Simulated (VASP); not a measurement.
AlSb (zinc blende): the band gap from VASP (plane waves, PAW) at several levels of theory. Gaps are without spin-orbit coupling. Each level names its cell: its own relaxed one, PBE's, or the starting one. A gap is the smallest over the k-mesh and a band path; hybrids may have named points in place of the path, and GW has the mesh alone. SCAN and revTPSS put the conduction band minimum at 0.89 of the way from Γ to X, which the hybrids' named points miss, so the hybrids' gaps are upper bounds and part of the small positive errors of HSE06 and HSEsol may come from this. The errors mix the missing spin-orbit coupling with the functional's own.

```csv
level,band gap (eV),error against measurement (eV)
LDA (own cell),1.12,-0.61
PBE (own cell),1.22,-0.50
PBEsol (own cell),1.13,-0.59
RPBE (own cell),1.18,-0.54
AM05 (own cell),1.22,-0.51
PBE-D3(BJ) (own cell),1.21,-0.51
PBE-D4 (own cell),1.21,-0.52
optB88-vdW (own cell),1.24,-0.49
rev-vdW-DF2 (own cell),1.22,-0.50
revTPSS (own cell),1.23,-0.49
SCAN (own cell),1.39,-0.34
r2SCAN (own cell),1.49,-0.23
r2SCAN+rVV10 (own cell),1.43,-0.30
HSE06 (PBE cell),1.89,+0.16
HSEsol (PBE cell),1.83,+0.11
PBE0 (PBE cell),2.50,+0.77
B3LYP (PBE cell),2.29,+0.56
```

Measured: 1.73 eV (as given by Anna Miglio et al., npj Computational Materials (2020), arXiv:2011.12765; zero-point renormalisation of 35 meV (experimental, the table's column) added back).

The cell of the LDA (own cell) run:

AlSb has the cubic space group F-43m (No. 216), the zinc blende structure, Pearson symbol cF8. Lattice parameters: a = b = c = 6.1206 Å, α = β = γ = 90.00°. Al on 4a sees 4 Sb at 2.650 Å (tetrahedral). Sb on 4c has 4 Al at 2.650 Å (tetrahedral). (Neighbours: up to the widest gap in distance over summed covalent radii, below 1.35, at either atom; cation-cation and far metal-metal contacts left out.)
(The calculation used a cell of 2 atoms; values per cell refer to that cell.)

Only levels that ran to the end are used. Left out are those held back, those with too coarse a band path, GW runs whose mesh misses a band edge, hybrids' fits of cells that aren't cubic and levels without matching references; a question may draw on a part of the rest.

The compound is AlSb in the zinc blende structure.
